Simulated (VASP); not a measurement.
## LiF (Griceite): energy above the lowest point against volume scale, fitted and tested on a withheld row

System: LiF (Griceite), 1 Li and 1 F in the cell, space group Fm-3m. From the study “LiF (Griceite): structure and properties in VASP”.

Method: PBE with D3(BJ); plane waves and PAW (Li_sv, F) (VASP 6.6.1). Settings shared by all rows: PAW datasets (Li_sv, F), PAW release PBE 64, 10×10×10 k-mesh, ENCUT 650 eV, ISMEAR 0, SIGMA 0.05 eV. Semilocal functionals usually underestimate gaps. No search among competing phases was made, and a listed structure need not be the one stable at ambient conditions. All values are for a static lattice at zero temperature.

Results; the value marked ? is withheld:

```
volume scale  energy above the lowest point (meV/atom)
        0.94                                     10.60
        0.96                                         ?
        0.98                                      1.83
           1                                      0.13
        1.02                                      0.00
        1.04                                      1.30
        1.06                                      3.86
```

**Question.** Fit the rows given and predict the energy above the lowest point at volume scale = 0.96.

**Law.** Energy against volume follows the Birch–Murnaghan form, which is a polynomial in the Eulerian strain: third order, a cubic in t = (V/1)^(−2/3) − 1. In symbols, E = c0 + c1 t + c2 t² + c3 t³, with energy above the lowest point in meV/atom.

**Fit.** Least squares on 6 rows gives c0 = 0.13256, c1 = 66.352, c2 = 4318.43 and c3 = 199.878.

```
volume scale          t  computed     fit  computed − fit
        0.94   0.042113     10.60  10.600           0.000
        0.98    0.01356      1.83   1.827           0.003
           1          0      0.13   0.133          -0.003
        1.02  -0.013115      0.00   0.005          -0.005
        1.04  -0.025808      1.30   1.293           0.007
        1.06  -0.038101      3.86   3.862          -0.002
```

The slope vanishes at t = -0.007687, so the minimum lies at V = 1 × (1 + t)^(−3/2) = 1.012.

**Prediction.** At volume scale = 0.96, t = 0.027588, so the law predicts 5.254 meV/atom. The computed value is 5.30 meV/atom, 0.046 above the prediction. The row lies between fitted rows, so this is an interpolation. The miss is 12 times the rms residual of the fit, 0.004.

Measured cost of this study's runs, whether or not they are used above (VASP, SCF, PBE+D3(BJ), LiF, 2 atoms, k-mesh 10×10×10, cutoff 650 eV): 6 runs, 2.8 to 3.8 s each, on 2 MPI ranks of Intel Xeon 6975P-C (Granite Rapids), shared host.

[Lines on the potential files, build, host, timing and source positions are cut from VASP's logs without a mark.]

[Logs are printed without paths, hosts, clocks, repeated set-up lines and the standing remarks that a program may print on its own settings, such as how far it seeks lower states.]

[Hosts, paths, dates, database ids (printed as entryN), source tags and the programs' standing remarks are cut or masked in the printed files.]

[A measured line is paired with the nearest computed mode of its activity, which favours agreement.]

[In band tables of VASP the shares of atoms and orbitals are scaled to a sum of 1 inside the atoms' spheres.]
